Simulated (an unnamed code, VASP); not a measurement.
# Hf3Ti: VASP beside the unnamed code, part 2 of 3

Wanted: the spread between two codes on one cell, functional and k mesh. The cell is invented: other elements were put on sites of a known structure type. It may not be a known or stable phase. The cell is taken from a series of VASP runs on this material, whose earlier steps may have relaxed, scaled or displaced it; both programs get it as it stands.

VASP 6.6.1 and the unnamed code.

So far: The starting structure; VASP: band structure, PBEsol.

## (3) the unnamed code: band structure, PBEsol

Level of this step: the unnamed code beside VASP: Kohn-Sham DFT, plane waves, PBEsol (unnamed code).

The unnamed code runs on its default PAW (the set named soft_2) files.

The same cell, functional, mesh and smearing now go to the unnamed code, which takes its cutoff from its data sets.

input.yaml reads:

```yaml
crystal:
  lattice:
    - [3.1007638671, 0.0, 0.0]
    - [-1.5503819285, 2.685340281, 0.0]
    - [0.0, 0.0, 9.801514845]
  atoms:
    - { symbol: Hf, position: [0.33333333, 0.66666667, 0.5] }
    - { symbol: Hf, position: [0.0, 0.0, 0.759602818] }
    - { symbol: Hf, position: [0.0, 0.0, 0.240397182] }
    - { symbol: Ti, position: [0.33333333, 0.66666667, 0.0] }
hamiltonian:
  xc: pbesol
  pseudopotentials: { kind: paw }
kpoints:
  mp_grid: { grid: [7, 7, 2] }
  band_path:
    path:
      - [0.0, 0.0, 0.0]
      - [0.13333, 0.0, 0.0]
      - [0.3, 0.0, 0.0]
      - [0.46667, 0.0, 0.0]
      - [0.46667, 0.06667, 0.0]
      - [0.41111, 0.17778, 0.0]
      - [0.35556, 0.28889, 0.0]
      - [0.28889, 0.28889, 0.0]
      - [0.17778, 0.17778, 0.0]
      - [0.06667, 0.06667, 0.0]
      - [0.0, 0.0, 0.03333]
      - [0.0, 0.0, 0.2]
      - [0.0, 0.0, 0.36667]
      - [0.0, 0.0, 0.5]
      - [0.16667, 0.0, 0.5]
      - [0.3, 0.0, 0.5]
      - [0.46667, 0.0, 0.5]
      - [0.46667, 0.06667, 0.5]
      - [0.41111, 0.17778, 0.5]
      - [0.35556, 0.28889, 0.5]
      - [0.28889, 0.28889, 0.5]
      - [0.17778, 0.17778, 0.5]
      - [0.06667, 0.06667, 0.5]
      - [0.5, 0.0, 0.46667]
      - [0.5, 0.0, 0.3]
      - [0.5, 0.0, 0.13333]
      - [0.33333, 0.33333, 0.0]
      - [0.33333, 0.33333, 0.16667]
      - [0.33333, 0.33333, 0.33333]
      - [0.33333, 0.33333, 0.5]
    npoints: 1
scf:
  occupations: { method: methfessel_paxton, width: 0.2 }
  n_extra_bands: 8
output:
  forces: true
  stress: true
  eigenvalues: true
  write_density: true
  write_potential: true
  elf: true
  volumetric_format: npy
```

Launch:

```console
dft run input.yaml --threads 2 --pin off --max-ram 4608MiB --backend cpu --events-out ev --progress --plain --runs-dir out
```

Numbers of over 12 decimals in the logs are rounded to 6 here.

The program printed:

```text
scf.n_extra_bands = 8 over 45 filled bands (N_el = 90.0): the run solves 53 bands
Engine: dft, aarch64-unknown-linux-gnu
Pseudopotentials: kind: paw
Pseudopotential: Hf, paw, valence charge 26, recommended cutoff 420 eV (normal), Hf.paw
Pseudopotential: Ti, paw, valence charge 12, recommended cutoff 420 eV (normal), Ti.paw
Functional definition: PBEsol
  exchange = pbesol_x
  correlation = pbesol_c
Crystal: 4 atoms, lattice volume = 81.613 Å³
Basis set: ecut = 420 eV, 1581 PW (Γ), exchange–correlation on 48×48×144 points (8 copies of the dense FFT grid, shifted against one another)
Bands: 53, of which v1, the nominal top of the filled ones, is band 45 counted from 1 (44 counted from 0)
Symmetry: 12 space group operations
Space group: P-6m2 (ITA 187), of the structure as read, at distance tolerance 4.3e-5 Å
k-points: 16 of 98 (time reversal used)
Non-local potential: Hf, projectors of the file, l = 0: 3, l = 1: 2, l = 2: 2, l = 3: 3
Non-local potential: Ti, projectors of the file, l = 0: 3, l = 1: 2, l = 2: 3, l = 3: 1
PAW form: soft (Blöchl's): semilocal exchange-correlation on the pseudo side does not see the compensation charge
PAW frozen core: Hf, regenerated for the run's functional, and the local potential with it (the file was generated under x = pbe(κ = 0.804, μ = 0.219515), c = pbe(β = 0.066725))
PAW frozen core: Ti, regenerated for the run's functional, and the local potential with it (the file was generated under x = pbe(κ = 0.804, μ = 0.219515), c = pbe(β = 0.066725))
PAW one-centre angular grid: Hf, 590 points (default); XC on 64 Gauss nodes
PAW one-centre angular grid: Ti, 590 points (default); XC on 64 Gauss nodes
Initial density: superposition of atomic densities (neutral atoms: chi_scale 0, normalization atom), corrected by the library's trained network
Initial wavefunctions: pseudopotential atomic-orbital guess
Functional: x = pbesol(κ = 0.804, μ = 0.123457), c = pbesol(β = 0.046)
SCF iter   1: F=—  HF=-49267.848370 eV  |F-HF|=—  |Δ(HF+E_count)|=         —  Δρ=1.01e-2  dr2=4.76e-1  ethr=1.77e-3  ⟨swp⟩=3.2  Hψ=2326  notcnv=0
preconditioner: auto → Kerker (q_TF=auto, 2.773 Å⁻¹)  [metal: Δε(μ)=0.026 eV  Ē_g=16.838 eV  σ=0.200 eV  W_gap=0.11  n_scr=38 (ndim 8)  ℏωp=37.2 eV  f_vac=0.000  D(μ)=4.74/eV (n_scr^D=52)]
SCF iter   2: F=—  HF=-49267.835692 eV  |F-HF|=—  |Δ(HF+E_count)|=   1.27e-2  S|Δr|=    0.00e0  Δρ=5.23e-3  dr2=1.43e-1  ethr=5.29e-4  ⟨swp⟩=1.0  Hψ=976  notcnv=0  defer=1
SCF iter   3: F=—  HF=-49267.831068 eV  |F-HF|=—  |Δ(HF+E_count)|=   4.62e-3  S|Δr|=    0.00e0  Δρ=8.71e-4  dr2=9.16e-4  ethr=1.59e-4  ⟨swp⟩=1.1  Hψ=846  notcnv=0  defer=1
SCF iter   4: F=—  HF=-49267.830520 eV  |F-HF|=—  |Δ(HF+E_count)|=   5.48e-4  S|Δr|=    0.00e0  Δρ=5.21e-4  dr2=2.13e-4  ethr=1.02e-6  ⟨swp⟩=2.0  Hψ=1547  notcnv=0  defer=1
SCF iter   5: F=—  HF=-49267.830474 eV  |F-HF|=—  |Δ(HF+E_count)|=   4.62e-5  S|Δr|=    0.00e0  Δρ=1.74e-4  dr2=2.67e-5  ethr=2.37e-7  ⟨swp⟩=2.0  Hψ=1487  notcnv=0  defer=1
SCF iter   6: F=—  HF=-49267.830467 eV  |F-HF|=—  |Δ(HF+E_count)|=   6.68e-6  S|Δr|=    0.00e0  Δρ=4.07e-5  dr2=1.49e-6  ethr=2.97e-8  ⟨swp⟩=2.1  Hψ=1023  notcnv=0  defer=1
SCF iter   7: F=—  HF=-49267.830467 eV  |F-HF|=—  |Δ(HF+E_count)|=   1.37e-7  S|Δr|=    0.00e0  Δρ=1.41e-5  dr2=2.49e-7  ethr=1.65e-9  ⟨swp⟩=2.0  Hψ=1564  notcnv=0  defer=1
SCF iter   8: F=-49267.830466 eV  HF=-49267.830466 eV  |F-HF|=1.06e-8  |Δ(HF+E_count)|=   4.01e-7  S|Δr|=    0.00e0  Δρ=6.56e-6  dr2=2.77e-8  ethr=1.11e-10  ⟨swp⟩=10.2  Hψ=7000  notcnv=0
the search or the solves at the SCF's close seem to have found levels that the self-consistency loop had missed (the run counts 1). By its estimate they hold under 1e-12 electrons; where the run keeps them, the occupations were computed again with them
SCF 1 converged in 8 iterations: F = -49267.830466 eV  dr2 = 2.77e-8
  Residual-converged pass: ⟨swp⟩=1.1  Hψ=943  notcnv=0  max |occ|·‖R‖ = 6.9e-9 eV (tolerance 1.0e-8 eV)  dr2=2.77e-8  dr2_onsite=3.97e-8  max |Δocc| = 1.4e-11
  greatest PAW one-centre occupation: 0.999 electrons in one spin orbital (limit 2), on the Ti atom at site 3 (counted from 0), in its partial waves of l = 0
NSCF: frozen V_eff on 30 k-points
SCF converged after 8 iterations
Stability not checked: this state was not tested for a lower state beside it, because cold or Methfessel-Paxton smearing, or corrected tetrahedra, fill the levels in a way that the test cannot read (fill_not_monotonic; see scf.lower_state_search)
Free energy (F): -49267.830466 eV
Harris-Foulkes:  -49267.830466 eV  (|F-HF|=1.06e-8)
Internal energy: -49267.833168 eV  (E = F + TS)
E sigma→0 (E₀):  -49267.831142 eV
Entropy (-TS):   0.002702 eV (0.675 meV/atom)
Fermi energy:    19.182970 eV
Step filling:    the computed levels leave a gap of 0.0709 eV = 0.4 smearing widths at the electron count; against every level under it full and every level over it empty, smearing changes F+E_penalty+E_count by +3.519 meV and its σ→0 estimate by +2.843 meV
--- Per-component energies (eV) ---
  E_band       = -28.899085
  E_kinetic    = 1551.097312
  E_local      = -17255.296369  (includes V_loc(G=0)·N_el)
  E_nonlocal   = -3705.950079
  E_hartree    = 8110.371250
  E_xc         = -991.859421
  E_vxc        = -921.830519  (∫ρ·V_xc dr)
  E_paw        = -21446.118711  (= ΣΔE_a)
  E_vpaw       = 4082.340700  (= ΣTr[D̂ρ^β])
  E_aug_tail   = 0.000110  (compensation charges beyond the density's cutoff)
  E_ewald      = -15533.969918
  E_core_change = 3.892659  (= ΣΔE_core)
  E_smearing   = 0.002702  (= −TS)
  E_closure    = -0.000000  (closes the sum)
  Σ components = -49267.830466   (vs F -49267.830466, Δ=0.00e0)
--- Forces (eV/Å), atoms counted from 1 ---
  atom   1  Hf     0.00000000     0.00000000    -0.00000000
  atom   2  Hf    -0.00000000    -0.00000000     0.01449406
  atom   3  Hf    -0.00000000    -0.00000000    -0.01449406
  atom   4  Ti     0.00000000     0.00000000     0.00000000
  max |Σ_I F_I| component: 1.48e-16 eV/Å
--- Stress (GPa, compression-positive) ---
        0.456847      -0.000000      -0.000000
        0.000000       0.456847       0.000000
       -0.000000       0.000000       0.611480
  P = ⅓ Tr σ = 0.5084 GPa (5.084 kbar)
--- Band table (eV; the first three rows and the last of 16) ---
  k-point 0: bands = [... 41 lower, 19.1534, 19.2252, 19.7252, 19.7252, 19.9512, 19.9512, 20.0645, 20.3495, ... 4 higher]
  k-point 1: bands = [... 41 lower, 19.1041, 19.4639, 19.7073, 19.7073, 19.9034, 19.9034, 19.9716, 20.0119, ... 4 higher]
  k-point 2: bands = [... 41 lower, 18.7780, 18.7786, 19.1443, 19.2251, 19.7648, 19.9648, 20.0370, 20.1560, ... 4 higher]
  k-point 15: bands = [... 41 lower, 17.6967, 17.7283, 17.9836, 18.1057, 19.1079, 19.1542, 19.3068, 19.3187, ... 4 higher]
```

Wall time 6.5 s (2 threads of Arm Neoverse V2, shared host); peak memory 0.41 GiB; 13 s of CPU time.

Reading the cycles: dr2 is the Hartree energy of the density residual (eV), the measure of convergence; HF is the Harris–Foulkes estimate of the energy, which meets the free energy F at convergence.

## (4) Differences

Known differences besides the potentials themselves: the data sets hold 90 valence electrons in the unnamed code (default PAW (the set named soft_2) files) and 42 in VASP; the cutoff is 420 eV in the unnamed code and 400 eV in VASP; the unnamed code makes its cores anew for this functional, VASP keeps those of its PBE data sets; VASP leaves aspherical gradient terms in its spheres out (LASPH is not set), the unnamed code keeps them. Total energies have different zeros and are not compared.

The two programs side by side:

```csv
quantity,unnamed code,VASP,difference
pressure (GPa),0.51,-0.05,+0.56
```

At this near-relaxed geometry the largest component of a force difference is 13 meV/Å. Levels from 3 eV below to 2 eV above the Fermi level differ by 5 meV r.m.s. and 15 meV at most; each VASP level is matched to the nearest of the unnamed code, which flatters the figure a little.

## (5) the unnamed code: band structure, PBEsol, spin-orbit coupling

A single point gives forces, pressure and levels at one fixed geometry, so differences don't come from the geometry; what else differs is listed under the comparison.

The cell is taken from a series of VASP runs on this material, whose earlier steps may have relaxed, scaled or displaced it; both programs get it as it stands.

input.yaml: that of step 3 with these lines changed.

```diff
@@ -12,5 +12,8 @@
   xc: pbesol
-  pseudopotentials: { kind: paw }
+  pseudopotentials: { kind: paw_fr }
+magnetization:
+  noncollinear: true
+  spin_orbit: true
 kpoints:
-  mp_grid: { grid: [7, 7, 2] }
+  mp_grid: { grid: [6, 6, 2] }
   band_path:
@@ -50,3 +53,3 @@
   occupations: { method: methfessel_paxton, width: 0.2 }
-  n_extra_bands: 8
+  n_extra_bands: 16
 output:
@@ -55,5 +58 @@
   eigenvalues: true
-  write_density: true
-  write_potential: true
-  elf: true
-  volumetric_format: npy
```

The program printed:

```text
[...]
non-collinear run that drives no moment, with spin-orbit: no starting moment large enough to seed its density (crystal.atoms[].spin), no starting occupations that ask for one, no magnetisation constraint and no magnetic field, so the semilocal B_xc is pinned to zero
Crystal: 4 atoms, lattice volume = 81.613 Å³
[...]
k-point 1: bands = [... 86 lower, 19.6857, 19.6857, 19.7207, 19.7207, 19.8032, 19.8032, 19.9577, 19.9577, ... 12 higher]
  k-point 2: bands = [... 86 lower, 18.9034, 18.9034, 19.0620, 19.0620, 19.6918, 19.6918, 19.8634, 19.8634, ... 12 higher]
  k-point 13: bands = [... 86 lower, 17.6983, 17.7617, 17.8099, 17.8584, 18.8860, 19.0685, 19.1319, 19.1433, ... 12 higher]
[key lines of the parts left out:]
SCF converged after 14 iterations
Magnetization: |M| = 0.0000 μB,  M = (+0.0000, +0.0000, +0.0000) μB
Free energy (F): -49322.547689 eV
Fermi energy:    19.145036 eV
P = ⅓ Tr σ = -0.0192 GPa (-0.192 kbar)
```

The job ended after 45 s (2 threads; peak memory 0.88 GiB; 89 s of CPU time).

## (6) VASP: band structure, PBEsol, spin-orbit coupling

The same cell, functional, mesh and smearing now go to VASP, with its own data sets and cutoff.

INCAR reads:

```
SYSTEM = Hf3Ti
PREC = Accurate
ENCUT = 400
EDIFF = 1E-06
NELM = 100
ISMEAR = 1
SIGMA = 0.2
LREAL = .FALSE.
ALGO = Normal
GGA = PS
LNONCOLLINEAR = .TRUE.
MAGMOM = 0 0 0 0 0 0 0 0 0 0 0 0
NBANDS = 54
GGA_COMPAT = .FALSE.
LASPH = .TRUE.
LSORBIT = .TRUE.
LMAXMIX = 4
LORBIT = 11
LWAVE = .FALSE.
LCHARG = .FALSE.
KPAR = 2
```

POSCAR reads:

```
Hf3Ti
1.0
    3.1007638671      0.0000000000      0.0000000000
   -1.5503819285      2.6853402810      0.0000000000
    0.0000000000      0.0000000000      9.8015148450
Hf Ti
3 1
Direct
    0.3333333300      0.6666666700      0.5000000000
    0.0000000000      0.0000000000      0.7596028180
    0.0000000000      0.0000000000      0.2403971820
    0.3333333300      0.6666666700      0.0000000000
```

KPOINTS reads:

```
Automatic mesh
0
Gamma
6 6 2
0 0 0
```

KPOINTS_OPT reads:

```
Line mode
16
Line-mode
Reciprocal
  0.00000000   0.00000000   0.00000000 GAMMA
  0.50000000   0.00000000   0.00000000 M

  0.50000000   0.00000000   0.00000000 M
  0.33333333   0.33333333   0.00000000 K

  0.33333333   0.33333333   0.00000000 K
  0.00000000   0.00000000   0.00000000 GAMMA

  0.00000000   0.00000000   0.00000000 GAMMA
  0.00000000   0.00000000   0.50000000 A

  0.00000000   0.00000000   0.50000000 A
  0.50000000   0.00000000   0.50000000 L

  0.50000000   0.00000000   0.50000000 L
  0.33333333   0.33333333   0.50000000 H

  0.33333333   0.33333333   0.50000000 H
  0.00000000   0.00000000   0.50000000 A

  0.50000000   0.00000000   0.50000000 L
  0.50000000   0.00000000   0.00000000 M

  0.33333333   0.33333333   0.00000000 K
  0.33333333   0.33333333   0.50000000 H
```

The projector-augmented-wave data sets are Hf_pv and Ti_sv (PBE family, release 64).

Launch:

```console
mpirun -np 2 vasp_ncl
```

The program printed:

```text
[banner, memory and clock lines left out]
running    2 mpi-ranks, on    1 nodes
[...]
[... a notice as in an earlier step ...]

 LDA part: xc-table for (Slater+PW92), standard interpolation
 POSCAR, INCAR and KPOINTS ok, starting setup
[...]
entering main loop
       N       E                     dE             d eps       ncg     rms          rms(c)
DAV:   1     0.301364538611E+03    0.30136E+03   -0.19358E+04  2168   0.135E+03
DAV:   2    -0.752844393496E+01   -0.30889E+03   -0.29970E+03  2190   0.417E+02
DAV:   3    -0.410267577747E+02   -0.33498E+02   -0.31613E+02  3314   0.101E+02
DAV:   4    -0.443808957316E+02   -0.33541E+01   -0.32671E+01  3064   0.249E+01
[...]
DAV:  22    -0.417551329295E+02    0.55670E-05   -0.13643E-04  2994   0.649E-02    0.497E-02
DAV:  23    -0.417551263404E+02    0.65891E-05   -0.29500E-05  2756   0.346E-02    0.172E-02
DAV:  24    -0.417551266288E+02   -0.28837E-06   -0.29270E-06  2428   0.104E-02
   1 F= -.41755127E+02 E0= -.41751028E+02  d E =-.122955E-01  mag=     0.0000    -0.0000     0.0000
 Start KPOINTS_OPT (optional k-point list driver)
k-point batch [1-20\144]
       N       E                     dE             ncg
DAV:   1    -0.609760763430E+04   -0.21776E+05     2168
DAV:   2    -0.123773466188E+05   -0.62797E+04     2224
DAV:   3    -0.130330907688E+05   -0.65574E+03     3326
DAV:   4    -0.131013059238E+05   -0.68215E+02     3104
[...]
DAV:  10    -0.131068025733E+05   -0.24270E-04     1972
DAV:  11    -0.131068025773E+05   -0.39905E-05     1784
DAV:  12    -0.131068025779E+05   -0.63009E-06     1668
[...]
k-point batch [141-144\144]
       N       E                     dE             ncg
DAV:   1     0.233928008511E+05   -0.75502E+04      448
DAV:   2     0.222181975808E+05   -0.11746E+04      438
DAV:   3     0.220953397822E+05   -0.12286E+03      656
DAV:   4     0.220822427135E+05   -0.13097E+02      616
DAV:   5     0.220812634823E+05   -0.97923E+00      634
DAV:   6     0.220812464948E+05   -0.16987E-01      578
DAV:   7     0.220812456999E+05   -0.79489E-03      626
DAV:   8     0.220812456827E+05   -0.17183E-04      484
DAV:   9     0.220812456819E+05   -0.80723E-06      442
```

Parts of OUTCAR (step 6):

```text
  Total       -0.3603627     -0.3603627     -0.2606404     -0.0000000     -0.0000000     -0.0000000
  in kB       -7.0743924     -7.0743924     -5.1167134     -0.0000000     -0.0000000     -0.0000000
  external PRESSURE =      -6.4218327 kB  Pullay stress =       0.0000000 kB

 POSITION                                       TOTAL-FORCE (eV/Angst)
 -----------------------------------------------------------------------------------
     -0.00000      1.79023      4.90076        -0.000000      0.000000      0.000000
      0.00000      0.00000      7.44526        -0.000000     -0.000000      0.013244
      0.00000      0.00000      2.35626        -0.000000     -0.000000     -0.013244
     -0.00000      1.79023      0.00000         0.000000     -0.000000      0.000000
 -----------------------------------------------------------------------------------
    total drift:                                0.000034     -0.000020      0.000000

  FREE ENERGIE OF THE ION-ELECTRON SYSTEM (eV)
  ---------------------------------------------------
  free  energy   TOTEN  =       -41.7551266288 eV

  energy  without entropy=      -41.7428311397  energy(sigma->0) =      -41.75102813

 magnetization (x)
# of ion       s       p       d       tot
------------------------------------------
    1        0.000   0.000   0.000   0.000
    2        0.000   0.000  -0.000  -0.000
    3        0.000  -0.000   0.000   0.000
    4        0.000   0.000  -0.000  -0.000
--------------------------------------------------
tot          0.000   0.000  -0.000   0.000

 magnetization (y)
# of ion       s       p       d       tot
------------------------------------------
    1        0.000  -0.000   0.000  -0.000
    2        0.000   0.000   0.000   0.000
    3        0.000   0.000   0.000   0.000
    4        0.000   0.000   0.000   0.000
--------------------------------------------------
tot          0.000   0.000   0.000   0.000

 magnetization (z)
# of ion       s       p       d       tot
------------------------------------------
    1        0.000  -0.000   0.000   0.000
    2       -0.000   0.000   0.000   0.000
    3       -0.000   0.000   0.000   0.000
    4       -0.000   0.000  -0.000  -0.000
--------------------------------------------------
tot         -0.000   0.000   0.000   0.000

[... 1 part as in an earlier step ...]

[... 2 further parts left out ...]
[key lines of the parts left out:]
E-fermi :   5.7623
```

The run ends at a pressure of -0.64 GPa, with forces up to 0.013 eV/Å.

## (7) Comparison

What differs besides the data sets and the points named for the pairs above, as far as they apply: spin-orbit coupling enters by fully relativistic files in the unnamed code and inside the spheres in VASP; the data sets hold 90 valence electrons in the unnamed code (fully relativistic PAW (standard-fr) files) and 42 in VASP. Total energies have different zeros and are not compared.

Compared:

```csv
quantity,unnamed code,VASP,difference
pressure (GPa),-0.02,-0.64,+0.62
```

At this near-relaxed geometry the largest component of a force difference is 6 meV/Å. Levels from 3 eV below to 2 eV above the Fermi level differ by 17 meV r.m.s. and 88 meV at most; each VASP level is matched to the nearest of the unnamed code, which flatters the figure a little.

## (8) the unnamed code: electric field gradients, PBEsol

Field gradients test the density near the nuclei, where the PAW reconstruction matters most.

The cell is taken from a series of VASP runs on this material, whose earlier steps may have relaxed, scaled or displaced it; both programs get it as it stands.

input.yaml reads:

```yaml
crystal:
  lattice:
    - [3.1007638671, 0.0, 0.0]
    - [-1.5503819285, 2.685340281, 0.0]
    - [0.0, 0.0, 9.801514845]
  atoms:
    - { symbol: Hf, position: [0.33333333, 0.66666667, 0.5] }
    - { symbol: Hf, position: [0.0, 0.0, 0.759602818] }
    - { symbol: Hf, position: [0.0, 0.0, 0.240397182] }
    - { symbol: Ti, position: [0.33333333, 0.66666667, 0.0] }
hamiltonian:
  xc: pbesol
  pseudopotentials: { kind: paw }
kpoints:
  mp_grid: { grid: [7, 7, 2] }
scf:
  occupations: { method: methfessel_paxton, width: 0.2 }
  n_extra_bands: 5
output:
  forces: true
  stress: true
  eigenvalues: true
  efg: {}
```

Launch:

```console
dft run input.yaml --threads 2 --pin off --max-ram 4608MiB --backend cpu --events-out ev --progress --plain --runs-dir out
```

The program printed:

```text
[...]
Hf: output.efg is read without spin–orbit coupling, which moves field gradients at and beside such atoms by some per cent and up to a factor of two; PAW files take it under magnetization.noncollinear and magnetization.spin_orbit
[...]
Crystal: 4 atoms, lattice volume = 81.613 Å³
[...]
k-point 0: bands = [... 41 lower, 19.1534, 19.2251, 19.7251, 19.7251, 19.9511, 19.9511, 20.0645, 20.3495, ... 1 higher]
  k-point 1: bands = [... 41 lower, 19.1040, 19.4639, 19.7073, 19.7073, 19.9034, 19.9034, 19.9716, 20.0119, ... 1 higher]
  k-point 2: bands = [... 41 lower, 18.7780, 18.7786, 19.1443, 19.2251, 19.7647, 19.9648, 20.0370, 20.1560, ... 1 higher]
  k-point 15: bands = [... 41 lower, 17.6967, 17.7283, 17.9836, 18.1057, 19.1079, 19.1542, 19.3068, 19.3187, ... 1 higher]
[key lines of the parts left out:]
SCF converged after 8 iterations
Free energy (F): -49267.830466 eV
Fermi energy:    19.182958 eV
P = ⅓ Tr σ = 0.5084 GPa (5.084 kbar)
```

It took 5.2 s on 2 threads; peak memory 0.45 GiB; 9 s of CPU time.

The run ends at a pressure of 0.51 GPa, with forces up to 0.014 eV/Å.

(Part 2 of 3 ends here.)

[Lines on the potential files, build, host, timing and source positions are cut from VASP's logs without a mark.]

[Logs are printed without paths, hosts, clocks, repeated set-up lines and the standing remarks that a program may print on its own settings, such as how far it seeks lower states.]

[Hosts, paths, dates, database ids (printed as entryN), source tags and the programs' standing remarks are cut or masked in the printed files.]
